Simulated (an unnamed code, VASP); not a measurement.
# Ga2O3 in two plane-wave programs

One calculation is typed for both programs; each brings its own data sets. How far apart do they land? The cell is taken from a series of runs on this material, whose earlier steps may have relaxed, scaled, displaced or heated it; both programs get it as it stands.

Main program and level: unnamed code; plane waves, with VASP 6.6.1 beside it; PBE.

## Step 1: The starting structure

Symmetry: C2/m, No. 12, monoclinic system. Conventional cell: a = 12.214 Å, b = 3.037 Å, c = 5.798 Å, α = 90.00°, β = 103.83°, γ = 90.00°. Nearest to Ga lie 6 O at 1.94 to 2.07 Å. Nearest to Ga lie 4 O at 1.83 to 1.86 Å. O has 3 Ga at 1.83 to 1.94 Å nearest. Nearest to O lie 4 Ga at 1.86 to 2.07 Å. Nearest to O lie 3 Ga at 1.83 to 1.94 Å. Farther neighbours and most contacts between anions are not listed.

## Step 2: unnamed code: single point, PBE, pair 1

The unnamed code runs on its default PAW (the set named soft_2) files.

With cell and atoms fixed, the geometry can't cause a difference; cores, projectors, grids and the points listed under the comparison can.

Contents of input.yaml:

```yaml
crystal:
  lattice:
    - [6.107, -1.51855, 0.0]
    - [6.107, 1.51855, 0.0]
    - [-1.3859888959, 0.0, 5.630008738]
  atoms:
    - { symbol: Ga, position: [0.34134, 0.34134, 0.68598] }
    - { symbol: Ga, position: [0.65866, 0.65866, 0.31402] }
    - { symbol: Ga, position: [0.9095, 0.9095, 0.2054] }
    - { symbol: Ga, position: [0.0905, 0.0905, 0.7946] }
    - { symbol: O, position: [0.5041, 0.5041, 0.7434] }
    - { symbol: O, position: [0.4959, 0.4959, 0.2566] }
    - { symbol: O, position: [0.8267, 0.8267, 0.4368] }
    - { symbol: O, position: [0.1733, 0.1733, 0.5632] }
    - { symbol: O, position: [0.8355, 0.8355, 0.8902] }
    - { symbol: O, position: [0.1645, 0.1645, 0.1098] }
kpoints:
  mp_grid: { grid: [8, 8, 4] }
scf:
  occupations: { method: fixed }
hamiltonian:
  xc: pbe
  pseudopotentials: { kind: paw }
output:
  optics:
    e_range: [0, 14]
    de: 0.05
    sigma: 0.1
    scissors: 1.2
    nscf_kmesh: { grid: [8, 8, 4] }
    bands: { spectra_wanted_up_to: 14 }
```

Started as:

```sh
dft run input.yaml --threads 4 --pin off --max-ram 8192MiB --backend cpu --events-out ev --progress --plain --runs-dir out
```

Numbers of over 12 decimals in the logs are rounded to 6 here.

Output:

```text
basis.fft_grid_basis auto: the FFT boxes are laid along the combinations [[1, -1, 0], [0, 1, 0], [0, 0, 1]] of the cell's own vectors, 3.037, 6.293 and 5.798 Å long. The dense box has 24×45×40 points. Along the cell's own vectors, as sized, it would have 45×45×40, 1.88 times as many. Of the 4 symmetry operations that the crystal satisfies within crystal.symmetry.tolerance (time reversal apart; of a slab, those that k [...]
Engine: dft, aarch64-unknown-linux-gnu
Pseudopotentials: kind: paw
Pseudopotential: Ga, paw, valence charge 13, recommended cutoff 420 eV (normal), Ga.paw
Pseudopotential: O, paw, valence charge 6, recommended cutoff 420 eV (normal), O.paw
Functional definition: PBE
  parameter kappa = 0.804
  parameter beta = 0.066725
  exchange = pbe_x(kappa = kappa, mu = beta*pi^2/3)
  correlation = pbe_c(beta = beta)
Crystal: 10 atoms, lattice volume = 104.423 Å³
Basis set: ecut = 420 eV, 2037 PW (Γ), FFT grids on a1−a2, a2, a3
Bands: 54, of which v1, the nominal top of the filled ones, is band 44 counted from 1 (43 counted from 0)
Symmetry: 4 space group operations
Space group: C2/m (ITA 12), of the structure as read, at distance tolerance 4.7e-5 Å
k-points: 78 of 256
Non-local potential: Ga, projectors of the file, l = 0: 2, l = 1: 2, l = 2: 3, l = 3: 1
Non-local potential: O, projectors of the file, l = 0: 2, l = 1: 2, l = 2: 1
PAW form: soft (Blöchl's): semilocal exchange-correlation on the pseudo side does not see the compensation charge
PAW one-centre angular grid: Ga, 590 points (default); XC on 64 Gauss nodes
PAW one-centre angular grid: O, 110 points (default); XC on 64 Gauss nodes
Initial density: superposition of atomic densities (neutral atoms: chi_scale 0, normalization atom), corrected by the library's trained network
Initial wavefunctions: pseudopotential atomic-orbital guess
Functional: x = pbe(κ = 0.804, μ = 0.219515), c = pbe(β = 0.066725)
SCF iter   1: F=—  HF=-18539.970907 eV  |F-HF|=—  |Δ(HF+E_count)|=         —  Δρ=1.11e-3  dr2=4.18e-4  ethr=1.77e-3  ⟨swp⟩=4.8  Hψ=13368  notcnv=0  defer=620
preconditioner: auto → Resta (q_TF=auto, 2.652 Å⁻¹)  ε∞=4.7  [insulator: Δε(μ)=2.437 eV  Ē_g=17.838 eV  n_scr=34 (ndim 8)  ℏωp=34.1 eV  f_vac=0.014  ε∞_Penn≈4.7]
SCF iter   2: F=—  HF=-18539.971926 eV  |F-HF|=—  |Δ(HF+E_count)|=   1.02e-3  Δρ=5.91e-4  dr2=1.35e-4  ethr=4.75e-7  ⟨swp⟩=2.7  Hψ=8903  notcnv=0  defer=624
SCF iter   3: F=—  HF=-18539.972371 eV  |F-HF|=—  |Δ(HF+E_count)|=   4.45e-4  Δρ=2.23e-4  dr2=3.63e-5  ethr=1.53e-7  ⟨swp⟩=2.0  Hψ=7489  notcnv=0  defer=623
SCF iter   4: F=—  HF=-18539.972366 eV  |F-HF|=—  |Δ(HF+E_count)|=   4.57e-6  Δρ=6.38e-5  dr2=3.76e-6  ethr=4.13e-8  ⟨swp⟩=2.0  Hψ=6867  notcnv=0  defer=356
SCF iter   5: F=—  HF=-18539.972368 eV  |F-HF|=—  |Δ(HF+E_count)|=   1.67e-6  Δρ=2.97e-5  dr2=8.64e-7  ethr=4.28e-9  ⟨swp⟩=2.0  Hψ=7258  notcnv=0  defer=313
SCF iter   6: F=—  HF=-18539.972368 eV  |F-HF|=—  |Δ(HF+E_count)|=   3.38e-7  Δρ=1.35e-5  dr2=1.53e-7  ethr=9.81e-10  ⟨swp⟩=2.0  Hψ=7223  notcnv=0  defer=313
SCF iter   7: F=—  HF=-18539.972368 eV  |F-HF|=—  |Δ(HF+E_count)|=   5.21e-8  Δρ=3.97e-6  dr2=1.06e-8  ethr=1.74e-10  ⟨swp⟩=2.0  Hψ=7021  notcnv=0  defer=313
SCF iter   8: F=—  HF=-18539.972368 eV  |F-HF|=—  |Δ(HF+E_count)|=   1.07e-8  Δρ=1.49e-6  dr2=1.68e-9  ethr=1.20e-11  ⟨swp⟩=2.0  Hψ=7251  notcnv=0  defer=313
SCF iter   9: F=—  HF=-18539.972368 eV  |F-HF|=—  |Δ(HF+E_count)|=  3.46e-10  Δρ=4.24e-7  dr2=1.75e-10  ethr=1.91e-12  ⟨swp⟩=2.0  Hψ=7191  notcnv=0  defer=313
SCF iter  10: F=—  HF=-18539.972368 eV  |F-HF|=—  |Δ(HF+E_count)|=  3.64e-12  Δρ=1.08e-7  dr2=1.45e-11  ethr=1.00e-12  ⟨swp⟩=1.8  Hψ=6396  notcnv=0  defer=313
SCF iter  11: F=-18539.972368 eV  HF=-18539.972368 eV  |F-HF|=7.28e-12  |Δ(HF+E_count)|=  3.64e-12  Δρ=7.97e-8  dr2=5.31e-12  ethr=1.00e-12  ⟨swp⟩=9.7  Hψ=16084  notcnv=0
SCF 1 converged in 11 iterations: F = -18539.972368 eV  dr2 = 5.31e-12
  greatest PAW one-centre occupation: 0.998 electrons in one spin orbital (limit 2), on the Ga atom at site 1 (counted from 0), in its partial waves of l = 2
NSCF: frozen V_eff on 78 k-points
NSCF: frozen V_eff on 1 k-points
[...]
output.optics: what the bands over the 77 summed would add to eps1, eps2 and the energy-loss function is held between a lower and an upper bound (7 Lanczos steps). eps1, eps2 and their loss function (loss_summed_bands) are given on every row as the summed bands alone make them. Along an axis, on a row where the two bounds hold the loss function to about 1 % of the greater of itself and 0.5 % of |1/eps|, its cell (loss_completed) is given, with the completed eps1 and eps2 that it is formed of (a cell that is left empty reads nan in the table and null in the record). The two bounds hold it so along every axis on all 281 rows up to 14.000 eV. [rest of the remark cut]
SCF converged after 11 iterations
Free energy (F): -18539.972368 eV
Harris-Foulkes:  -18539.972368 eV  (|F-HF|=7.28e-12)
Internal energy: -18539.972368 eV  (E = F + TS)
E sigma→0 (E₀):  -18539.972368 eV
Fermi energy:    8.221538 eV
--- Per-component energies (eV) ---
  E_band       = -89.159358
  E_kinetic    = 1522.897697
  E_local      = -9088.646625  (includes V_loc(G=0)·N_el)
  E_nonlocal   = 2021.713848
  E_hartree    = 4084.865233
  E_xc         = -713.437926
  E_vxc        = -791.509789  (∫ρ·V_xc dr)
  E_paw        = -8942.605346  (= ΣΔE_a)
  E_vpaw       = -1923.359265  (= ΣTr[D̂ρ^β])
  E_aug_tail   = 0.014339  (compensation charges beyond the density's cutoff)
  E_ewald      = -7424.773589
  E_smearing   = -0.000000  (= −TS)
  E_closure    = 0.000000  (closes the sum)
  Σ components = -18539.972368   (vs F -18539.972368, Δ=0.00e0)
--- Band table (eV; the first three rows and the last of 78) ---
  k-point 0: bands = [... 40 lower, 7.5686, 7.7502, 7.9403, 8.2032, 10.6584, 13.9671, 14.9982, 15.0288, ... 6 higher]
  k-point 1: bands = [... 40 lower, 7.5856, 7.6655, 7.7573, 7.9596, 11.5904, 14.1329, 14.7823, 15.2035, ... 6 higher]
  k-point 2: bands = [... 40 lower, 7.5740, 7.6002, 7.7317, 7.9204, 13.0308, 13.1602, 14.9952, 15.4932, ... 6 higher]
  k-point 77: bands = [... 40 lower, 7.5963, 7.6239, 7.6339, 8.2156, 13.4479, 13.5788, 14.5158, 14.8099, ... 6 higher]
```

Wall time 98 s (4 threads of Arm Neoverse V2, shared host); peak memory 3 GiB.

The column dr2 measures how far the density is from self-consistency, as an energy; F and HF (Harris–Foulkes) agree once it is small.

## Step 3: VASP: single point, PBE, pair 1

The same cell, functional and mesh now go to VASP, with its own data sets.

Lines of VASP's logs that name or quote its potential files are left out.

Contents of INCAR:

```
SYSTEM = Ga2O3
PREC = Accurate
ENCUT = 520
EDIFF = 1E-06
NELM = 120
ISMEAR = 0
SIGMA = 0.01
LREAL = .FALSE.
ALGO = Normal
GGA = PE
NBANDS = 54
LORBIT = 11
LWAVE = .FALSE.
LCHARG = .FALSE.
ISIF = 2
LASPH = .TRUE.
GGA_COMPAT = .FALSE.
EFERMI = MIDGAP
KPAR = 2
```

Contents of POSCAR:

```
Ga2O3
1.0
    6.1070000000     -1.5185500000      0.0000000000
    6.1070000000      1.5185500000      0.0000000000
   -1.3859888959      0.0000000000      5.6300087380
Ga O
4 6
Direct
    0.3413400000      0.3413400000      0.6859800000
    0.6586600000      0.6586600000      0.3140200000
    0.9095000000      0.9095000000      0.2054000000
    0.0905000000      0.0905000000      0.7946000000
    0.5041000000      0.5041000000      0.7434000000
    0.4959000000      0.4959000000      0.2566000000
    0.8267000000      0.8267000000      0.4368000000
    0.1733000000      0.1733000000      0.5632000000
    0.8355000000      0.8355000000      0.8902000000
    0.1645000000      0.1645000000      0.1098000000
```

Contents of KPOINTS:

```
Automatic mesh
0
Gamma
8 8 4
0 0 0
```

Potentials, in the order of the species: Ga_d and O (PBE family, release 64).

Started as:

```sh
mpirun -np 2 vasp_std
```

Output:

```text
[banner, memory and clock lines left out]
running    2 mpi-ranks, on    1 nodes
 distrk:  each k-point on    1 cores,    2 groups
 distr:  one band on    1 cores,    1 groups

 POSCAR found type information on POSCAR GaO
 POSCAR found :  2 types and      10 ions
 LDA part: xc-table for (Slater+PW92), standard interpolation
 POSCAR, INCAR and KPOINTS ok, starting setup
 FFT: planning ... GRIDC
 FFT: planning ... GRID_SOFT
 FFT: planning ... GRID
 WAVECAR not read
 entering main loop
       N       E                     dE             d eps       ncg     rms          rms(c)
DAV:   1     0.122433851950E+04    0.12243E+04   -0.40199E+04  9834   0.300E+03
DAV:   2     0.201638805745E+03   -0.10227E+04   -0.96682E+03  8680   0.820E+02
DAV:   3    -0.481330497128E+02   -0.24977E+03   -0.24228E+03  9802   0.263E+02
DAV:   4    -0.680447564780E+02   -0.19912E+02   -0.19698E+02 10390   0.808E+01
DAV:   5    -0.687773861715E+02   -0.73263E+00   -0.73098E+00 10918   0.158E+01    0.177E+01
DAV:   6    -0.593588144683E+02    0.94186E+01   -0.32247E+01 15546   0.637E+01    0.483E+00
DAV:   7    -0.595533942262E+02   -0.19458E+00   -0.34610E+00  9344   0.103E+01    0.347E+00
DAV:   8    -0.595391122382E+02    0.14282E-01   -0.55635E-01 12620   0.792E+00    0.133E+00
DAV:   9    -0.595021065912E+02    0.37006E-01   -0.16604E-01 12656   0.552E+00    0.250E-01
DAV:  10    -0.595036179902E+02   -0.15114E-02   -0.23262E-02 11586   0.122E+00    0.163E-01
DAV:  11    -0.595039623151E+02   -0.34432E-03   -0.30489E-03 10024   0.688E-01    0.890E-02
DAV:  12    -0.595040414869E+02   -0.79172E-04   -0.89662E-04 11814   0.476E-01    0.194E-02
DAV:  13    -0.595040537526E+02   -0.12266E-04   -0.14687E-04 12642   0.102E-01    0.849E-03
DAV:  14    -0.595040557263E+02   -0.19737E-05   -0.37531E-05 10226   0.641E-02    0.990E-03
DAV:  15    -0.595040545319E+02    0.11944E-05   -0.65087E-06 10562   0.262E-02    0.353E-03
DAV:  16    -0.595040545060E+02    0.25968E-07   -0.23263E-06  6124   0.137E-02
   1 F= -.59504055E+02 E0= -.59504055E+02  d E =0.000000E+00
```

Parts of OUTCAR (step 3):

```text
ion  position               nearest neighbor table
   1  0.341  0.341  0.686-   5 1.94   9 1.94   9 1.94   8 2.01   7 2.07   7 2.07
   2  0.659  0.659  0.314-   6 1.94  10 1.94  10 1.94   7 2.01   8 2.07   8 2.07
   3  0.910  0.910  0.205-   6 1.83   6 1.83   9 1.83   7 1.86
   4  0.090  0.090  0.795-   5 1.83   5 1.83  10 1.83   8 1.86
   5  0.504  0.504  0.743-   4 1.83   4 1.83   1 1.94
   6  0.496  0.496  0.257-   3 1.83   3 1.83   2 1.94
   7  0.827  0.827  0.437-   3 1.86   2 2.01   1 2.07   1 2.07
   8  0.173  0.173  0.563-   4 1.86   1 2.01   2 2.07   2 2.07
   9  0.836  0.836  0.890-   3 1.83   1 1.94   1 1.94
  10  0.164  0.164  0.110-   4 1.83   2 1.94   2 1.94

  LATTYP: Found a base centered monoclinic cell.
 ALAT       =    12.2140000000
 B/A-ratio  =     0.2486572785
 C/A-ratio  =     0.4747093499
 COS(beta)  =    -0.2390419096

 Subroutine GETGRP returns: Found  4 space group operations
 (whereof  4 operations were pure point group operations)

The static configuration has the point symmetry C_2h.

 Found     78 irreducible k-points:

   k-points           NKPTS =     78   k-points in BZ     NKDIM =     78   number of bands    NBANDS=     54

   dimension x,y,z NGX =    48 NGY =   48 NGZ =   48
   dimension x,y,z NGXF=    96 NGYF=   96 NGZF=   96

   ENCUT  =  520.0 eV  38.22 Ry    6.18 a.u.  11.70 11.70 10.78*2*pi/ulx,y,z

   NELECT =      88.0000    total number of electrons

 k-points in reciprocal lattice and weights: Automatic mesh
   0.00000000  0.00000000  0.00000000       0.004
   0.12500000  0.00000000  0.00000000       0.016
   0.25000000  0.00000000  0.00000000       0.016
   0.37500000  0.00000000  0.00000000       0.016
   0.50000000  0.00000000  0.00000000       0.008
   0.12500000  0.12500000  0.00000000       0.008
   0.25000000  0.12500000  0.00000000       0.016
   0.37500000  0.12500000  0.00000000       0.016
   0.50000000  0.12500000  0.00000000       0.016
[...]
-0.37500000  0.37500000  0.50000000       0.008
   0.50000000  0.50000000  0.50000000       0.004

 average (electrostatic) potential at core
       1 -64.2239       2 -64.2239       3 -64.3495       4 -64.3495       5 -69.9592
       6 -69.9592       7 -70.0905       8 -70.0905       9 -69.6689      10 -69.6689

 E-fermi :   5.1091

 k-point     1 :       0.0000    0.0000    0.0000
  band No.  band energies     occupation
    ...
     40       3.2243      2.00000
     41       3.2384      2.00000
     42       3.4247      2.00000
     43       3.6178      2.00000
     44       3.8774      2.00000
     45       6.3200      0.00000
     46       9.6222      0.00000
     47      10.6551      0.00000
     48      10.6874      0.00000
     49      11.7088      0.00000
    ...

 k-point     2 :       0.1250    0.0000    0.0000
  band No.  band energies     occupation
    ...
     40       2.8605      2.00000
     41       3.0234      2.00000
     42       3.3429      2.00000
     43       3.5349      2.00000
     44       3.8744      2.00000
     45       7.1653      0.00000
     46       9.8916      0.00000
     47      10.9033      0.00000
     48      11.1895      0.00000
     49      12.1935      0.00000
    ...

 k-point     3 :       0.2500    0.0000    0.0000
  band No.  band energies     occupation
    ...
     40       2.7478      2.00000
     41       2.8544      2.00000
     42       3.1632      2.00000
     43       3.3768      2.00000
     44       3.8513      2.00000
     45       8.6551      0.00000
     46      10.2202      0.00000
     47      10.8886      0.00000
     48      11.9359      0.00000
     49      12.4311      0.00000
    ...

  Total        6.4772409      7.1468484      6.3013039      0.0000000      0.0000000      0.1112440
  in kB       99.3812714    109.6551602     96.6818448      0.0000000      0.0000000      1.7068332
  external PRESSURE =     101.9060921 kB  Pullay stress =       0.0000000 kB

  energy-cutoff  :      520.00
  volume of cell :      104.42
      direct lattice vectors                 reciprocal lattice vectors
     6.107000000 -1.518550000  0.000000000     0.081873260 -0.329261467  0.020155462
     6.107000000  1.518550000  0.000000000     0.081873260  0.329261467  0.020155462
    -1.385988896  0.000000000  5.630008738     0.000000000  0.000000000  0.177619618

 POSITION                                       TOTAL-FORCE (eV/Angst)
 -----------------------------------------------------------------------------------
      3.21837      0.00000      3.86207         0.032573      0.000000     -0.058837
      7.60965      0.00000      1.76794        -0.032573      0.000000      0.058837
     10.82395      0.00000      1.15640        -0.108915      0.000000     -0.068843
      0.00406      0.00000      4.47360         0.108915      0.000000      0.068843
      5.12673      0.00000      4.18535        -0.164238      0.000000     -0.056571
      5.70128      0.00000      1.44466         0.164238      0.000000      0.056571
      9.49191      0.00000      2.45919         0.032455      0.000000      0.048405
      1.33610      0.00000      3.17082        -0.032455      0.000000     -0.048405
      8.97099      0.00000      5.01183        -0.223464      0.000000      0.099544
      1.85702      0.00000      0.61817         0.223464      0.000000     -0.099544
 -----------------------------------------------------------------------------------
    total drift:                                0.000000      0.000000      0.000000

  FREE ENERGIE OF THE ION-ELECTRON SYSTEM (eV)
  ---------------------------------------------------
  free  energy   TOTEN  =       -59.5040545060 eV

  energy  without entropy=      -59.5040545060  energy(sigma->0) =      -59.50405451

 total charge
# of ion       s       p       d       tot
------------------------------------------
    1        0.659   0.729  10.257  11.645
    2        0.659   0.729  10.257  11.645
    3        0.734   0.878  10.283  11.895
    4        0.734   0.878  10.283  11.895
    5        1.550   3.555   0.000   5.105
    6        1.550   3.555   0.000   5.105
    7        1.558   3.514   0.000   5.072
    8        1.558   3.514   0.000   5.072
    9        1.553   3.522   0.000   5.075
   10        1.553   3.522   0.000   5.075
--------------------------------------------------
tot         12.109  24.397  41.080  77.586

[... 3 further parts left out ...]
```

The run ends at a pressure of 10.19 GPa, with forces up to 0.24 eV/Å.

## Step 4: Differences

Known differences besides the potentials themselves: fixed occupations in the unnamed code, narrow Gaussian smearing in VASP; the cutoff is 420 eV in the unnamed code and 520 eV in VASP. Total energies have different zeros and are not compared.

Both answers:

```csv
quantity,unnamed code,VASP,difference
gap on the k mesh (eV),2.437,2.422,+0.015
```

A gap on the mesh is an upper bound, since the band edges may lie between its points.

## Step 5: unnamed code: single point, PBE, pair 2

A single point takes one fixed geometry, so differences don't come from the geometry; what else differs is listed under the comparison. The cell compared in this pair holds 106.51 Å³, against 104.42 Å³ for the pair before.

The cell is taken from a series of runs on this material, whose earlier steps may have relaxed, scaled, displaced or heated it; both programs get it as it stands.

input.yaml, as its differences from that of step 2:

```diff
@@ -2,5 +2,5 @@
   lattice:
-    - [6.107, -1.51855, 0.0]
-    - [6.107, 1.51855, 0.0]
-    - [-1.3859888959, 0.0, 5.630008738]
+    - [6.1474448873, -1.5286069156, 0.0]
+    - [6.1474448873, 1.5286069156, 0.0]
+    - [-1.3951678978, 0.0, 5.6672946507]
   atoms:
@@ -28,3 +28,2 @@
     sigma: 0.1
-    scissors: 1.2
     nscf_kmesh: { grid: [8, 8, 4] }
```

Started as:

```sh
dft run input.yaml --threads 4 --pin off --max-ram 8192MiB --backend cpu --events-out ev --progress --plain --runs-dir out
```

Output:

```text
[...]
Crystal: 10 atoms, lattice volume = 106.511 Å³
Basis set: ecut = 420 eV, 2071 PW (Γ), FFT grids on a1−a2, a2, a3
Bands: 54, of which v1, the nominal top of the filled ones, is band 44 counted from 1 (43 counted from 0)
Symmetry: 4 space group operations
[...]
k-points: 78 of 256
[...]
--- Band table (eV; the first three rows and the last of 78) ---
  k-point 0: bands = [... 40 lower, 7.2906, 7.4826, 7.6671, 7.9268, 10.2060, 13.5322, 14.5484, 14.6053, ... 6 higher]
  k-point 1: bands = [... 40 lower, 7.3071, 7.3788, 7.4974, 7.6877, 11.1477, 13.6909, 14.3044, 14.7912, ... 6 higher]
  k-point 2: bands = [... 40 lower, 7.3205, 7.3218, 7.4425, 7.6515, 12.5729, 12.7217, 14.5258, 15.0358, ... 6 higher]
  k-point 77: bands = [... 40 lower, 7.3181, 7.3384, 7.3666, 7.9448, 12.9824, 13.1456, 14.0545, 14.3348, ... 6 higher]
[key lines of the parts left out:]
SCF converged after 11 iterations
Free energy (F): -18540.068859 eV
Fermi energy:    7.949719 eV
```

The job ended after 1.7 min (4 threads of Arm Neoverse V2, shared host; peak memory 3 GiB).

(Continued in part 2 of 2.)

[Lines on the potential files, build, host, timing and source positions are cut from VASP's logs without a mark.]

[Logs are printed without paths, hosts, clocks, repeated set-up lines and the standing remarks that a program may print on its own settings, such as how far it seeks lower states.]

[Hosts, paths, dates, database ids (printed as entryN), source tags and the programs' standing remarks are cut or masked in the printed files.]

[VASP runs that did not converge can be left out without a line of their own.]
